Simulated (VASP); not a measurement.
# BaPbO3 (Pm-3m) in VASP: relaxation of cell and atoms with PBEsol

Aim: the relaxation of cell and atoms of BaPbO3 with PBEsol.

All numbers are computed with VASP 6.6.1; they aren't measurements. Logs are shortened: lines on timing, memory, paths and dates and some standing lists are left out, and cuts for length are marked.

## (1) The cell of the first run

It takes space group Pm-3m (No. 221, cubic). Conventional cell: a = 4.362 Å, b = 4.362 Å, c = 4.362 Å, α = 90.00°, β = 90.00°, γ = 90.00°. Within 4.1 Å of Ba (site symmetry m-3m) lie 12 O at 3.08 Å and 8 Pb at 3.78 Å. Within 2.9 Å of Pb (site symmetry m-3m) lie 6 O at 2.18 Å. O (site symmetry 4/mmm) has 2 Pb at 2.18 Å within 2.9 Å.

## (2) Relaxation of cell and atoms, PBEsol

Input file INCAR:

```
  PREC = Accurate
  ENCUT = 600
  EDIFF = 1E-7
  ISMEAR = 0
  SIGMA = 0.1
  LREAL = F
  LASPH = T
  NELM = 60
  ALGO = Normal
  ISIF = 3
  LWAVE = F
  LCHARG = F
  GGA = PS
  IBRION = 2
  NSW = 100
  EDIFFG = -0.005
```

Input file KPOINTS:

```
regular mesh
0
Gamma
  8 8 8
```

Input file POSCAR:

```
BaPbO3
1.0
    4.3622210000      0.0000000000      0.0000000000
    0.0000000000      4.3622210000      0.0000000000
    0.0000000000      0.0000000000      4.3622210000
Ba Pb O
1 1 3
Direct
    0.5000000000      0.5000000000      0.5000000000
    0.0000000000      0.0000000000      0.0000000000
    0.0000000000      0.5000000000      0.0000000000
    0.0000000000      0.0000000000      0.5000000000
    0.5000000000      0.0000000000      0.0000000000
```

Potentials or basis: VASP PAW PBE potentials, release 64 (Ba_sv, Pb_d, O).

Run with:

```console
cat potpaw_PBE.64/Ba_sv/POTCAR potpaw_PBE.64/Pb_d/POTCAR potpaw_PBE.64/O/POTCAR > POTCAR
mpirun -np 1 vasp_std > vasp.out
```

OUTCAR:

```text
PREC = Accurate
   ENCUT = 600
   EDIFF = 1E-7
   ISMEAR = 0
   LREAL = F
   LASPH = T
   NELM = 60
   ISIF = 3
   GGA = PS
   IBRION = 2
   NSW = 100
   EDIFFG = -0.005

 ion  position               nearest neighbor table
   1  0.500  0.500  0.500-   3 3.08   4 3.08   5 3.08   3 3.08   5 3.08   4 3.08   5 3.08   5 3.08
                             3 3.08   4 3.08   3 3.08   4 3.08   2 3.78   2 3.78   2 3.78   2 3.78
   2  0.000  0.000  0.000-   3 2.18   4 2.18   5 2.18   4 2.18   3 2.18   5 2.18   1 3.78   1 3.78
                             1 3.78   1 3.78   1 3.78   1 3.78   1 3.78   1 3.78
   3  0.000  0.500  0.000-   2 2.18   2 2.18   1 3.08   1 3.08   1 3.08   1 3.08
   4  0.000  0.000  0.500-   2 2.18   2 2.18   1 3.08   1 3.08   1 3.08   1 3.08
   5  0.500  0.000  0.000-   2 2.18   2 2.18   1 3.08   1 3.08   1 3.08   1 3.08

  LATTYP: Found a simple cubic cell.
 ALAT       =     4.3622210000

  Lattice vectors:

 A1 = (   4.3622210000,   0.0000000000,   0.0000000000)
 A2 = (   0.0000000000,   4.3622210000,   0.0000000000)
 A3 = (   0.0000000000,   0.0000000000,   4.3622210000)

Analysis of symmetry for initial positions (statically):
=====================================================================
 Subroutine PRICEL returns:
 Original cell was already a primitive cell.

 Routine SETGRP: Setting up the symmetry group for a
 simple cubic supercell.

 Subroutine GETGRP returns: Found 48 space group operations
 (whereof 48 operations were pure point group operations)
 out of a pool of 48 trial point group operations.

The static configuration has the point symmetry O_h .

Analysis of symmetry for dynamics (positions and initial velocities):
=====================================================================
 Subroutine PRICEL returns:
 Original cell was already a primitive cell.

 Routine SETGRP: Setting up the symmetry group for a
 simple cubic supercell.

 Subroutine GETGRP returns: Found 48 space group operations
 (whereof 48 operations were pure point group operations)
 out of a pool of 48 trial point group operations.

The dynamic configuration has the point symmetry O_h .

 Subroutine INISYM returns: Found 48 space group operations
 (whereof 48 operations are pure point group operations),
 and found     1 'primitive' translations

----------------------------------------------------------------------------------------

                                     Primitive cell

  volume of cell :      83.0086

  direct lattice vectors                    reciprocal lattice vectors
     4.362221000  0.000000000  0.000000000     0.229241022  0.000000000  0.000000000
     0.000000000  4.362221000  0.000000000     0.000000000  0.229241022  0.000000000
     0.000000000  0.000000000  4.362221000     0.000000000  0.000000000  0.229241022

  length of vectors
     4.362221000  4.362221000  4.362221000     0.229241022  0.229241022  0.229241022

  position of ions in fractional coordinates (direct lattice)
     0.500000000  0.500000000  0.500000000
     0.000000000  0.000000000  0.000000000
     0.000000000  0.500000000  0.000000000
     0.000000000  0.000000000  0.500000000
     0.500000000  0.000000000  0.000000000

  ion indices of the primitive-cell ions
   primitive index   ion index
                 1           1
                 2           2
                 3           3
                 4           4
                 5           5

----------------------------------------------------------------------------------------

 KPOINTS: regular mesh

Automatic generation of k-mesh.
 Grid dimensions read from file:
 generate k-points for:    8    8    8

 Generating k-lattice:

  Cartesian coordinates                     Fractional coordinates (reciprocal lattice)
     0.028655128  0.000000000  0.000000000     0.125000000  0.000000000  0.000000000
     0.000000000  0.028655128  0.000000000     0.000000000  0.125000000  0.000000000
     0.000000000  0.000000000  0.028655128     0.000000000  0.000000000  0.125000000

  Length of vectors
     0.028655128  0.028655128  0.028655128

  Shift w.r.t. Gamma in fractional coordinates (k-lattice)
     0.000000000  0.000000000  0.000000000

 Subroutine IBZKPT returns following result:
 ===========================================

 Found     35 irreducible k-points:

 Following reciprocal coordinates:
            Coordinates               Weight
  0.000000  0.000000  0.000000      1.000000
  0.125000  0.000000  0.000000      6.000000
  0.250000  0.000000  0.000000      6.000000
  0.375000  0.000000  0.000000      6.000000
  0.500000  0.000000  0.000000      3.000000
  0.125000  0.125000  0.000000     12.000000
[... 16 lines left out ...]
  0.375000  0.375000  0.125000     24.000000
  0.500000  0.375000  0.125000     24.000000
 [... further k-points ...]
   k-points           NKPTS =     35   k-points in BZ     NKDIM =     35   number of bands    NBANDS=     25
   number of dos      NEDOS =    301   number of ions     NIONS =      5
   total plane-waves  NPLWV =  46656
   dimension x,y,z NGX =    36 NGY =   36 NGZ =   36
   dimension x,y,z NGXF=    72 NGYF=   72 NGZF=   72
   ions per type =               1   1   3
   NGX,Y,Z   is equivalent  to a cutoff of  13.72, 13.72, 13.72 a.u.
   NGXF,Y,Z  is equivalent  to a cutoff of  27.44, 27.44, 27.44 a.u.
 SYSTEM =  unknown system
   PREC   = accura    normal or accurate (medium, high low for compatibility)
   ISTART =      0    job   : 0-new  1-cont  2-samecut
   ICHARG =      2    charge: 1-file 2-atom 10-const
   ISPIN  =      1    spin polarized calculation?
   LNONCOLLINEAR =      F non collinear calculations
   LSORBIT =      F    spin-orbit coupling
   LASPH  =      T    aspherical Exc in radial PAW
   ENCUT  =  600.0 eV  44.10 Ry    6.64 a.u.   8.71  8.71  8.71*2*pi/ulx,y,z
   NELM   =     60;   NELMIN=  2; NELMDL= -5     # of ELM steps
   EDIFF  = 0.1E-06   stopping-criterion for ELM
   LREAL  =      F    real-space projection
   EDIFFG = -.5E-02   stopping-criterion for IOM
   NSW    =    100    number of steps for IOM
   IBRION =      2    ionic relax: 0-MD 1-quasi-New 2-CG
   NFREE  =      1    steps in history (QN), initial steepest desc. (CG)
   ISIF   =      3    stress and relaxation
   ISYM   =      2    0-nonsym 1-usesym 2-fastsym
   POTIM  = 0.5000    time-step for ionic-motion
   TEBEG  =    0.0;   TEEND  =   0.0 temperature during run
   PSTRESS=    0.0 pullay stress
   NELECT =      42.0000    total number of electrons
   NUPDOWN=      -1.0000    fix difference up-down
   EMIN   =  10.00;   EMAX   =-10.00  energy-range for DOS
   EFERMI =   0.00;   METHOD = LEGACY
   ISMEAR =     0;   SIGMA  =   0.10  broadening in eV -4-tet -1-fermi 0-gaus
   EFERMI_NEDOS =   21; number of points for ismear=-14 and -15
   IALGO  =     38    algorithm
   IMIX   =      4    mixing-type and parameters
     AMIX     =   0.40;   BMIX     =  1.00
     AMIX_MAG =   1.60;   BMIX_MAG =  1.00
  volume/ion in A,a.u.               =      16.60       112.03
  Fermi-wavevector in a.u.,A,eV,Ry     =   1.304519  2.465183 23.153969  1.701769
  Thomas-Fermi vector in A             =   2.435449
   LORBIT       =      0    0 simple, 1 ext, 2 COOP (PROOUT), +10 PAW based schemes
   GGA     = PS    functional components
   LHFCALC =     F    Hartree Fock is set to
   AEXX    =    0.0000 exact exchange contribution
   IVDW    =     0    specifies the selected vdW correction
   LEPSILON=     F    determine dielectric tensor
   LRPA    =     F    only Hartree local field effects (RPA)
 conjugate gradient relaxation of ions
 non-spin polarized calculation
 Gauss-broadening in eV      SIGMA  =   0.10
  energy-cutoff  :      600.00
  volume of cell :       83.01
 maximum number of plane-waves:      2800
 NGX is ok and might be reduce to    36
   NGX = 17   NGY = 17   NGZ = 17

--------------------------------------- Ionic step        1  -------------------------------------------

 number of electron      41.9999982 magnetization

 Free energy of the ion-electron system (eV)
  ---------------------------------------------------
  ext. energy  EPLUGINS =         0.00000000
  ---------------------------------------------------
  free energy    TOTEN  =       -30.34464357 eV

  energy without entropy =      -30.33781234  energy(sigma->0) =      -30.34122796

------------------------ aborting loop because EDIFF is reached ----------------------------------------

  FORCE on cell =-STRESS in cart. coord.  units (eV):
  Direction    XX          YY          ZZ          XY          YZ          ZX
  --------------------------------------------------------------------------------------
  -------------------------------------------------------------------------------------
  Total       -2.4705832     -2.4705832     -2.4705832      0.0000000      0.0000000      0.0000000
  in kB      -47.6855809    -47.6855809    -47.6855809      0.0000000      0.0000000      0.0000000
  external PRESSURE =     -47.6855809 kB  Pullay stress =       0.0000000 kB

 VOLUME and BASIS-vectors are now :
 -----------------------------------------------------------------------------
  energy-cutoff  :      600.00
  volume of cell :       83.01
      direct lattice vectors                 reciprocal lattice vectors
     4.362221000  0.000000000  0.000000000     0.229241022  0.000000000  0.000000000
     0.000000000  4.362221000  0.000000000     0.000000000  0.229241022  0.000000000
     0.000000000  0.000000000  4.362221000     0.000000000  0.000000000  0.229241022
[... 40 lines left out ...]
 POSITION                                       TOTAL-FORCE (eV/Angst)
 -----------------------------------------------------------------------------------
      2.12912      2.12912      2.12912         0.000000     -0.000000      0.000000
      0.00000      0.00000      0.00000        -0.000000     -0.000000      0.000000
      0.00000      2.12912      0.00000         0.000000     -0.000000      0.000000
      0.00000      0.00000      2.12912         0.000000      0.000000      0.000000
      2.12912      0.00000      0.00000        -0.000000     -0.000000      0.000000
 -----------------------------------------------------------------------------------
    total drift:                                0.000000      0.000000     -0.000000

  FREE ENERGIE OF THE ION-ELECTRON SYSTEM (eV)
  ---------------------------------------------------
  free  energy   TOTEN  =       -30.3922257221 eV

  energy  without entropy=      -30.3897839658  energy(sigma->0) =      -30.39100484

--------------------------------------- Ionic step        3  -------------------------------------------

 number of electron      42.0000021 magnetization

 Free energy of the ion-electron system (eV)
  ---------------------------------------------------
  ext. energy  EPLUGINS =         0.00000000
  ---------------------------------------------------
  free energy    TOTEN  =       -30.40748082 eV

  energy without entropy =      -30.40416168  energy(sigma->0) =      -30.40582125

 E-fermi :   3.4065     XC(G=0): -10.8344

 val. band max:        3.3567907602   @ k =   0.5000   0.5000   0.5000
 cond. band min:       3.5437241513   @ k =   0.1250   0.1250   0.0000
 fundamental gap:      0.1869333912
 Fermi energy:         3.4064680442

 k-point     1 :       0.0000    0.0000    0.0000
  band No.  band energies     occupation
      1     -21.9589      2.00000
      2     -14.2303      2.00000
      3     -14.2303      2.00000
      4     -14.0097      2.00000
      5     -11.6338      2.00000
      6     -11.6338      2.00000
[... 17 lines left out ...]
     24       7.9811      0.00000
     25       9.6498      0.00000
[... 621 lines left out ...]
      3     -13.2594      2.00000
      4     -12.8728      2.00000
      5     -11.8256      2.00000
      6     -11.7079      2.00000
[... 17 lines left out ...]
     24      10.1340      0.00000
     25      10.5799      0.00000

 [... further k-points ...]
[... 5 lines left out ...]
  --------------------------------------------------------------------------------------
  -------------------------------------------------------------------------------------
  Total       -0.0055601     -0.0055601     -0.0055601     -0.0000000      0.0000000      0.0000000
  in kB       -0.1127292     -0.1127292     -0.1127292     -0.0000000      0.0000000      0.0000000
  external PRESSURE =      -0.1127292 kB  Pullay stress =       0.0000000 kB

 VOLUME and BASIS-vectors are now :
 -----------------------------------------------------------------------------
  energy-cutoff  :      600.00
  volume of cell :       79.02
      direct lattice vectors                 reciprocal lattice vectors
     4.291255801  0.000000000  0.000000000     0.233032018 -0.000000000 -0.000000000
     0.000000000  4.291255801  0.000000000     0.000000000  0.233032018 -0.000000000
     0.000000000  0.000000000  4.291255801    -0.000000000 -0.000000000  0.233032018

 POSITION                                       TOTAL-FORCE (eV/Angst)
 -----------------------------------------------------------------------------------
      2.14563      2.14563      2.14563         0.000000     -0.000000      0.000000
      0.00000      0.00000      0.00000        -0.000000     -0.000000      0.000000
      0.00000      2.14563      0.00000         0.000000      0.000000      0.000000
      0.00000      0.00000      2.14563         0.000000      0.000000      0.000000
      2.14563      0.00000      0.00000        -0.000000     -0.000000      0.000000
 -----------------------------------------------------------------------------------
    total drift:                                0.000000      0.000000     -0.000000

  FREE ENERGIE OF THE ION-ELECTRON SYSTEM (eV)
  ---------------------------------------------------
  free  energy   TOTEN  =       -30.4074808240 eV

  energy  without entropy=      -30.4041616791  energy(sigma->0) =      -30.40582125

 reached required accuracy - stopping structural energy minimisation
```

Wall time 4.8 min (1 thread of Intel Xeon 8259CL, shared host); peak memory 0.29 GiB.

Results:

```yaml
Free_energy: -30.4075 eV
Relaxed_volume: 15.80 Å³/atom
Relaxed_cell: a = 4.291 Å, b = 4.291 Å, c = 4.291 Å, α = 90.00°, β = 90.00°, γ = 90.00°
Space_group_after_relaxing_to_0.1_Å: Pm-3m (No. 221)
Energy_gained_by_relaxing: 12.6 meV/atom
Ionic_steps: 3
Pressure_after_relaxing: 0.0 GPa
Band_gap_on_the_k_mesh: zero (bands 21 and 22 overlap by 0.59 eV)
```

Step by step:
```tsv
step	energy change (eV)	largest force (eV/Å)	pressure (GPa)	volume (Å³)
1	0.0000	0.0000	-4.77	83.01
2	-0.0476	0.0000	2.79	77.21
3	-0.0628	0.0000	-0.01	79.02
```

Final structure:
```cif
data_structure
_symmetry_space_group_name_H-M 'P 1'
_symmetry_Int_Tables_number 1
_cell_length_a 4.2913
_cell_length_b 4.2913
_cell_length_c 4.2913
_cell_angle_alpha 90.000
_cell_angle_beta 90.000
_cell_angle_gamma 90.000
_cell_volume 79.02
loop_
_atom_site_label
_atom_site_type_symbol
_atom_site_fract_x
_atom_site_fract_y
_atom_site_fract_z
_atom_site_occupancy
Ba1 Ba 0.50000 0.50000 0.50000 1
Pb1 Pb 0.00000 0.00000 0.00000 1
O1 O 0.00000 0.50000 0.00000 1
O2 O 0.00000 0.00000 0.50000 1
O3 O 0.50000 0.00000 0.00000 1
```

Caveat: the PAW data sets were made with another functional, which shifts forces and pressure a little; spin-orbit coupling is left out, which moves the levels of the heavy elements.

The gap in the log of VASP goes by the Fermi energy; the results here count the filled bands.